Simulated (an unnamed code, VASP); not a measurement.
# C (Diamond) in two plane-wave programs

Wanted: the spread between two codes on one cell, functional and k mesh. The cell is taken from a series of runs on this material, whose earlier steps may have relaxed, scaled, displaced or heated it; both programs get it as it stands.

Program: the unnamed code. Level of theory: plane waves, with VASP 6.6.1 beside it; r2SCAN. Results are calculated unless marked as measured.

### 1. Set-up

Symmetry: I4_1/amd, No. 141, tetragonal system. Conventional cell: a = 2.568 Å, b = 2.568 Å, c = 3.545 Å, α = 90.00°, β = 90.00°, γ = 90.00°. Nearest to C lie 4 C at 1.56 Å.

Coordinates:

```cif
data_structure
_symmetry_space_group_name_H-M 'I4_1/amd:1'
_symmetry_Int_Tables_number 141
_cell_length_a 2.5679
_cell_length_b 2.5679
_cell_length_c 3.5451
_cell_angle_alpha 90.000
_cell_angle_beta 90.000
_cell_angle_gamma 90.000
_cell_volume 23.38
loop_
_atom_site_label
_atom_site_type_symbol
_atom_site_symmetry_multiplicity
_atom_site_Wyckoff_symbol
_atom_site_fract_x
_atom_site_fract_y
_atom_site_fract_z
_atom_site_occupancy
C1 C 4 b 0.00000 0.00000 0.50000 1
```

### 2. The unnamed code: single point, r2SCAN

The unnamed code runs on its PAW soft_1 files.

A single point takes one fixed geometry, so differences don't come from the geometry; what else differs is listed under the comparison.

input.yaml reads:

```yaml
crystal:
  lattice:
    - [0.0, 1.8157473714, 1.772567545]
    - [1.8157473714, 0.0, 1.772567545]
    - [1.8157473714, 1.8157473714, 0.0]
  atoms:
    - { symbol: C, position: [0.5, 0.5, 0.5] }
    - { symbol: C, position: [0.75, 0.75, 0.75] }
kpoints:
  mp_grid: { grid: [8, 8, 8] }
hamiltonian:
  xc: r2scan
  pseudopotentials: { kind: paw, paw: { folder: soft_1 } }
scf:
  occupations: { method: gaussian, width: 0.02 }
output:
  forces: true
  stress: true
  eigenvalues: true
```

On the command line:

```
$ dft run input.yaml --threads 4 --pin off --max-ram 9216MiB --backend cpu --events-out ev --progress --plain --runs-dir out
```

Numbers of over 12 decimals in the logs are rounded to 6 here.

The log of the run:

```text
Engine: dft, x86_64-unknown-linux-gnu
Pseudopotentials: kind: paw
Pseudopotential: C, paw, valence charge 4, recommended cutoff 500 eV (meta_gga), soft_1/C.paw
Functional definition: r2SCAN
  parameter k0 = 0.174
  parameter k1 = 0.065
  parameter a1 = 4.9479
  exchange = r2scan_x(k0 = k0, k1 = k1, a1 = a1)
  correlation = r2scan_c
Crystal: 2 atoms, lattice volume = 11.688 Å³
Basis set: ecut = 500 eV, 299 PW (Γ), exchange–correlation on 80×80×80 points (64 copies of the dense FFT grid, shifted against one another)
Bands: 8, of which v1, the nominal top of the filled ones, is band 4 counted from 1 (3 counted from 0)
Symmetry: 16 space group operations
Space group: I41/amd (ITA 141), of the structure as read, at distance tolerance 2.3e-5 Å
k-points: 59 of 512
Non-local potential: C, projectors of the file, l = 0: 2, l = 1: 2, l = 2: 1
PAW form: soft (Blöchl's): semilocal exchange-correlation on the pseudo side does not see the compensation charge
PAW frozen core: C, regenerated for the run's functional (the file was generated under x = pbe(κ = 0.804, μ = 0.219515), c = pbe(β = 0.066725))
PAW one-centre angular grid: C, 302 points (default); XC on 219 of its mesh's 2255 points in the sphere
Initial density: superposition of atomic densities (chi_scale 0.1, normalization cell)
Initial wavefunctions: pseudopotential atomic-orbital guess
Functional: x = r2scan, c = r2scan; τ floored in thin density (d = 2e-4 eV/Å³)
SCF iter   1: F=—  HF=-503.269298 eV  |F-HF|=—  |Δ(HF+E_count)|=         —  Δρ=1.29e-1  dr2=1.33e0  dr2_τ=4.31e-1  ethr=3.10e-3  ⟨swp⟩=5.0  Hψ=3219  notcnv=0
preconditioner: auto → none  [insulator: Δε(μ)=4.075 eV  Ē_g=20.325 eV  σ=0.020 eV  W_gap=1.00  n_scr=0 (ndim 8)  ℏωp=30.7 eV  f_vac=0.000  D(μ)=0.00/eV (n_scr^D=0)  ε∞_Penn≈3.3]
SCF iter   2: F=—  HF=-503.072157 eV  |F-HF|=—  |Δ(HF+E_count)|=   1.97e-1  Δρ=5.61e-2  dr2=2.18e-1  dr2_τ=5.69e-3  ethr=3.10e-3  ⟨swp⟩=2.6  Hψ=1396  notcnv=0
SCF iter   3: F=—  HF=-503.072864 eV  |F-HF|=—  |Δ(HF+E_count)|=   7.08e-4  Δρ=5.74e-3  dr2=1.29e-3  dr2_τ=1.72e-4  ethr=2.73e-3  ⟨swp⟩=3.0  Hψ=944  notcnv=0
SCF iter   4: F=—  HF=-503.073533 eV  |F-HF|=—  |Δ(HF+E_count)|=   6.69e-4  Δρ=5.64e-4  dr2=2.34e-5  dr2_τ=1.97e-6  ethr=1.62e-5  ⟨swp⟩=3.1  Hψ=947  notcnv=0
SCF iter   5: F=—  HF=-503.073527 eV  |F-HF|=—  |Δ(HF+E_count)|=   6.12e-6  Δρ=1.75e-5  dr2=7.02e-9  dr2_τ=2.55e-9  ethr=1.25e-9  ⟨swp⟩=4.2  Hψ=2891  notcnv=0
SCF iter   6: F=-503.073527 eV  HF=-503.073527 eV  |F-HF|=6.41e-11  |Δ(HF+E_count)|=   1.65e-8  Δρ=1.32e-6  dr2=7.12e-11  dr2_τ=1.04e-11  ethr=8.77e-11  ⟨swp⟩=1.6  Hψ=1475  notcnv=0
SCF 1 converged in 6 iterations: F = -503.073527 eV  dr2 = 7.12e-11
  greatest PAW one-centre occupation: 0.654 electrons in one spin orbital (limit 2), on the C atom at site 1 (counted from 0), in its partial waves of l = 0
SCF converged after 6 iterations
Free energy (F): -503.073527 eV
Harris-Foulkes:  -503.073527 eV  (|F-HF|=6.41e-11)
Internal energy: -503.073527 eV  (E = F + TS)
E sigma→0 (E₀):  -503.073527 eV
Fermi energy:    14.850671 eV
--- Per-component energies (eV) ---
  E_band       = 27.718094
  E_kinetic    = 177.559646
  E_local      = -111.632249  (includes V_loc(G=0)·N_el)
  E_nonlocal   = 44.875121
  E_hartree    = 26.780579
  E_xc         = -93.337767
  E_vxc        = -128.281337  (∫ρ·V_xc dr)
  E_paw        = -202.729263  (= ΣΔE_a)
  E_vpaw       = -15.108288  (= ΣTr[D̂ρ^β])
  E_aug_tail   = 0.000005  (compensation charges beyond the density's cutoff)
  E_vtau       = 6.743994  (kinetic-family band-sum trace: ∫τ·v_τ [+ j·A + Jᵃ·Aᵃ] dr)
  E_ewald      = -344.540052
  E_core_change = -0.049548  (= ΣΔE_core)
  E_smearing   = -0.000000  (= −TS)
  E_closure    = -0.000000  (closes the sum)
  Σ components = -503.073527   (vs F -503.073527, Δ=0.00e0)
--- Forces (eV/Å), atoms counted from 1 ---
  atom   1  C      0.00000000    -0.00000000     0.00000000
  atom   2  C      0.00000000    -0.00000000     0.00000000
  max |Σ_I F_I| component: 2.22e-16 eV/Å
--- Stress (GPa, compression-positive) ---
      -22.311874       0.000000       0.000000
        0.000000     -22.311874       0.000000
        0.000000       0.000000       0.019477
  P = ⅓ Tr σ = -14.8681 GPa (-148.681 kbar)
--- Band table (eV; the first three rows and the last of 59) ---
  k-point 0: bands = ["-9.4867", "12.6634", "12.6634", "13.0267", "18.3721", "18.6889", "18.6889", "25.7983"]
  k-point 1: bands = ["-9.0446", "10.2582", "11.9788", "12.2562", "19.2945", "19.5548", "19.9360", "26.3180"]
  k-point 2: bands = ["-7.7339", "5.9376", "10.8150", "11.1558", "20.5705", "20.8766", "21.2244", "27.6556"]
  k-point 58: bands = ["-0.3271", "-0.3271", "6.0841", "6.0841", "17.3561", "17.3561", "30.2867", "30.2867"]
```

Wall time 0.4 s (4 threads of Intel Xeon Platinum 8559C (Emerald Rapids), shared host); peak memory 0.34 GiB.

The column dr2 measures how far the density is from self-consistency, as an energy; F and HF (Harris–Foulkes) agree once it is small.

The run ends at a pressure of -14.87 GPa.

### 3. VASP: single point, r2SCAN

The same cell, functional, mesh and smearing now go to VASP, with its own data sets.

Lines of VASP's logs that name or quote its potential files are left out.

INCAR reads:

```
SYSTEM = C
PREC = Accurate
ENCUT = 660
EDIFF = 1E-06
NELM = 120
ISMEAR = 0
SIGMA = 0.02
LREAL = .FALSE.
ALGO = Normal
METAGGA = R2SCAN
LASPH = .TRUE.
NBANDS = 10
LORBIT = 11
LWAVE = .FALSE.
LCHARG = .FALSE.
ISIF = 2
GGA_COMPAT = .FALSE.
EFERMI = MIDGAP
LMIXTAU = .TRUE.
```

POSCAR reads:

```
C
1.0
    0.0000000000      1.8157473714      1.7725675450
    1.8157473714      0.0000000000      1.7725675450
    1.8157473714      1.8157473714      0.0000000000
C
2
Direct
    0.5000000000      0.5000000000      0.5000000000
    0.7500000000      0.7500000000      0.7500000000
```

KPOINTS reads:

```
Automatic mesh
0
Gamma
8 8 8
0 0 0
```

Potentials, in the order of the species: C (PBE family, release 64).

On the command line:

```
$ mpirun -np 1 vasp_std
```

The log of the run:

```text
[banner, memory and clock lines left out]
running    1 mpi-ranks, on    1 nodes
 distrk:  each k-point on    1 cores,    1 groups
 distr:  one band on    1 cores,    1 groups

 POSCAR found type information on POSCAR C
 POSCAR found :  1 types and       2 ions
|                                                                             |
|               ----> ADVICE to this user running VASP <----                  |
|                                                                             |
|     You enforced a specific xc type in the INCAR file but a different       |
|     [... a line on the potential file left out ...]
|     I HOPE YOU KNOW WHAT YOU ARE DOING!                                     |
|                                                                             |

 LDA part: xc-table for (None), standard interpolation
 POSCAR, INCAR and KPOINTS ok, starting setup
 FFT: planning ... GRIDC
 FFT: planning ... GRID_SOFT
 FFT: planning ... GRID
 WAVECAR not read
 entering main loop
       N       E                     dE             d eps       ncg     rms          rms(c)
DAV:   1     0.212936535370E+01    0.21294E+01   -0.54986E+03  1204   0.949E+02
DAV:   2    -0.214763756646E+02   -0.23606E+02   -0.22585E+02  1674   0.144E+02
DAV:   3    -0.218884118486E+02   -0.41204E+00   -0.41103E+00  1436   0.162E+01
DAV:   4    -0.218892053654E+02   -0.79352E-03   -0.79345E-03  1282   0.786E-01
DAV:   5    -0.218892063539E+02   -0.98858E-06   -0.98854E-06  1346   0.282E-02    0.491E+00
DAV:   6    -0.194303567246E+02    0.24588E+01   -0.30965E-01  1260   0.511E+00    0.401E+00
DAV:   7    -0.223695490628E+02   -0.29392E+01   -0.83883E-01  1242   0.702E+00    0.919E-01
DAV:   8    -0.194609696568E+02    0.29086E+01   -0.28753E-01  1206   0.472E+00    0.989E-01
DAV:   9    -0.196283445972E+02   -0.16737E+00   -0.30539E-02  1192   0.193E+00    0.998E-02
DAV:  10    -0.196368490352E+02   -0.85044E-02   -0.63602E-03  1236   0.760E-01    0.147E-01
DAV:  11    -0.196362583958E+02    0.59064E-03   -0.81688E-05  1286   0.900E-02    0.144E-01
DAV:  12    -0.196376785846E+02   -0.14202E-02   -0.22963E-04  1180   0.193E-01    0.346E-02
DAV:  13    -0.196377437534E+02   -0.65169E-04   -0.15867E-05  1312   0.528E-02    0.196E-02
DAV:  14    -0.196377432120E+02    0.54140E-06   -0.40871E-08   730   0.252E-03
   1 F= -.19637743E+02 E0= -.19637743E+02  d E =0.000000E+00
```

From OUTCAR (step 3):

```text
ion  position               nearest neighbor table
   1  0.500  0.500  0.500-   2 1.56   2 1.56   2 1.56   2 1.56
   2  0.750  0.750  0.750-   1 1.56   1 1.56   1 1.56   1 1.56

  LATTYP: Found a body centered tetragonal cell.
 ALAT       =     2.5678545585
 C/A-ratio  =     1.3805825094

 Subroutine GETGRP returns: Found 16 space group operations
 (whereof  8 operations were pure point group operations)

The static configuration has the point symmetry D_2d.
 The point group associated with its full space group is D_4h.

 Found     59 irreducible k-points:

   k-points           NKPTS =     59   k-points in BZ     NKDIM =     59   number of bands    NBANDS=     10

   dimension x,y,z NGX =    24 NGY =   24 NGZ =   24
   dimension x,y,z NGXF=    48 NGYF=   48 NGZF=   48

   ENCUT  =  660.0 eV  48.51 Ry    6.96 a.u.   5.32  5.32  5.38*2*pi/ulx,y,z

   NELECT =       8.0000    total number of electrons

 k-points in reciprocal lattice and weights: Automatic mesh
   0.00000000  0.00000000  0.00000000       0.002
   0.12500000  0.00000000  0.00000000       0.016
   0.25000000  0.00000000  0.00000000       0.016
   0.37500000  0.00000000  0.00000000       0.016
   0.50000000  0.00000000  0.00000000       0.008
   0.12500000  0.12500000  0.00000000       0.004
   0.25000000  0.12500000  0.00000000       0.016
   0.37500000  0.12500000  0.00000000       0.016
   0.50000000  0.12500000  0.00000000       0.016
[...]
-0.37500000  0.12500000  0.50000000       0.008
  -0.25000000  0.25000000  0.50000000       0.004

 average (electrostatic) potential at core
       1 -47.8670       2 -47.8670

 E-fermi :  11.3349

 k-point     1 :       0.0000    0.0000    0.0000
  band No.  band energies     occupation
      1     -13.0031      2.00000
      2       9.1604      2.00000
      3       9.1604      2.00000
      4       9.5227      2.00000
      5      14.8279      0.00000
      6      15.1458      0.00000
      7      15.1458      0.00000
      8      22.3778      0.00000
      9      29.2789      0.00000
    ...

 k-point     2 :       0.1250    0.0000    0.0000
  band No.  band energies     occupation
      1     -12.5609      2.00000
      2       6.7466      2.00000
      3       8.4721      2.00000
      4       8.7491      2.00000
      5      15.7565      0.00000
      6      16.0161      0.00000
      7      16.4088      0.00000
      8      22.8863      0.00000
      9      29.9712      0.00000
    ...

 k-point     3 :       0.2500    0.0000    0.0000
  band No.  band energies     occupation
      1     -11.2502      2.00000
      2       2.4226      2.00000
      3       7.3062      2.00000
      4       7.6467      2.00000
      5      17.0465      0.00000
      6      17.3398      0.00000
      7      17.7112      0.00000
      8      24.1924      0.00000
      9      30.7304      0.00000
    ...

  Total       -1.6166828     -1.6166828      0.0124337      0.0000000      0.0000000      0.0000000
  in kB     -221.6112244   -221.6112244      1.7043899      0.0000000      0.0000000      0.0000000
  external PRESSURE =    -147.1726863 kB  Pullay stress =       0.0000000 kB

  energy-cutoff  :      660.00
  volume of cell :       11.69
      direct lattice vectors                 reciprocal lattice vectors
     0.000000000  1.815747371  1.772567545    -0.275368704  0.275368704  0.282076698
     1.815747371  0.000000000  1.772567545     0.275368704 -0.275368704  0.282076698
     1.815747371  1.815747371  0.000000000     0.275368704  0.275368704 -0.282076698

 POSITION                                       TOTAL-FORCE (eV/Angst)
 -----------------------------------------------------------------------------------
      1.81575      1.81575      1.77257        -0.000000     -0.000000     -0.000000
      2.72362      2.72362      2.65885         0.000000      0.000000      0.000000
 -----------------------------------------------------------------------------------
    total drift:                                0.000000      0.000000      0.000000

  FREE ENERGIE OF THE ION-ELECTRON SYSTEM (eV)
  ---------------------------------------------------
  free  energy   TOTEN  =       -19.6377432120 eV

  energy  without entropy=      -19.6377432120  energy(sigma->0) =      -19.63774321

 total charge
# of ion       s       p       d       tot
------------------------------------------
    1        0.838   1.708   0.000   2.545
    2        0.838   1.708   0.000   2.545
--------------------------------------------------
tot          1.676   3.415   0.000   5.091

[... 3 further parts left out ...]
```

The run ends at a pressure of -14.72 GPa.

### 4. Side by side

Known differences besides the potentials themselves: VASP keeps PBE cores, the unnamed code makes them for the functional; the cutoff is 500 eV in the unnamed code and 660 eV in VASP. Total energies have different zeros and are not compared.

Compared:

| quantity | unnamed code | VASP | difference |
| --- | --- | --- | --- |
| pressure (GPa) | -14.87 | -14.72 | -0.15 |
| gap on the k mesh (eV) | 3.648 | 3.624 | +0.024 |

A gap on the mesh is an upper bound, since the band edges may lie between its points.

### 5. Outcome

| Item | Value |
| --- | --- |
| difference in gap on the k mesh (single point, r2SCAN) | 0.024 eV |

**Reading.** The difference in gap on the k mesh is 0.024 eV (single point, r2SCAN), within the 0.08 eV picked in this series as the mark of a large difference. How closely two codes agree says nothing of how well the functional describes the real material.

[Lines on the potential files, build, host, timing and source positions are cut from VASP's logs without a mark.]

[Logs are printed without paths, hosts, clocks, repeated set-up lines and the standing remarks that a program may print on its own settings, such as how far it seeks lower states.]

[Hosts, paths, dates, database ids (printed as entryN), source tags and the programs' standing remarks are cut or masked in the printed files.]

[VASP runs that did not converge can be left out without a line of their own.]
